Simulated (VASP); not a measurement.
Input of a VASP 6.6.1 run:

INCAR

```
PREC = Accurate
ENCUT = 520
EDIFF = 1E-7
ISMEAR = -1
SIGMA = 0.05
LREAL = F
LASPH = T
NELM = 80
ALGO = Normal
ISIF = 2
LWAVE = F
LCHARG = F
GGA = PE
NBANDS = 19
```

Contents of KPOINTS:

```
Automatic mesh
0
Gamma
  8 8 6
```

The input POSCAR:

```
CaPb
1.0
    3.5666355947      0.0000000000      0.0000000000
    0.0000000000      3.5666355947      0.0000000000
    0.0000000000      0.0000000000      4.6275118900
Pb Ca
1 1
Direct
    0.5000000000      0.5000000000      0.5000000000
    0.0000000000      0.0000000000      0.0000000000
```

Potentials or basis: VASP PAW PBE potentials, release 64 (Pb_d, Ca_sv).

Launch:

```console
$ cat potpaw_PBE.64/Pb_d/POTCAR potpaw_PBE.64/Ca_sv/POTCAR > POTCAR
$ mpirun -np 1 vasp_std > vasp.out
```

What does it give for the pressure?

0.9 GPa.

What does it give for the band gap on the k mesh?

None (metal or under the smearing width).

Stress tensor (GPa, compression positive):
```
1.03 0.00 0.00
0.00 1.03 0.00
0.00 0.00 0.62
```

The run has no spin-orbit coupling, so splittings on Pb are missing.

The PBE single point behind this (2 atoms in its input) took 86 s of wall time on one MPI rank of Intel Xeon Platinum 8375C (Ice Lake). The host was shared with other jobs, which can slow a run.
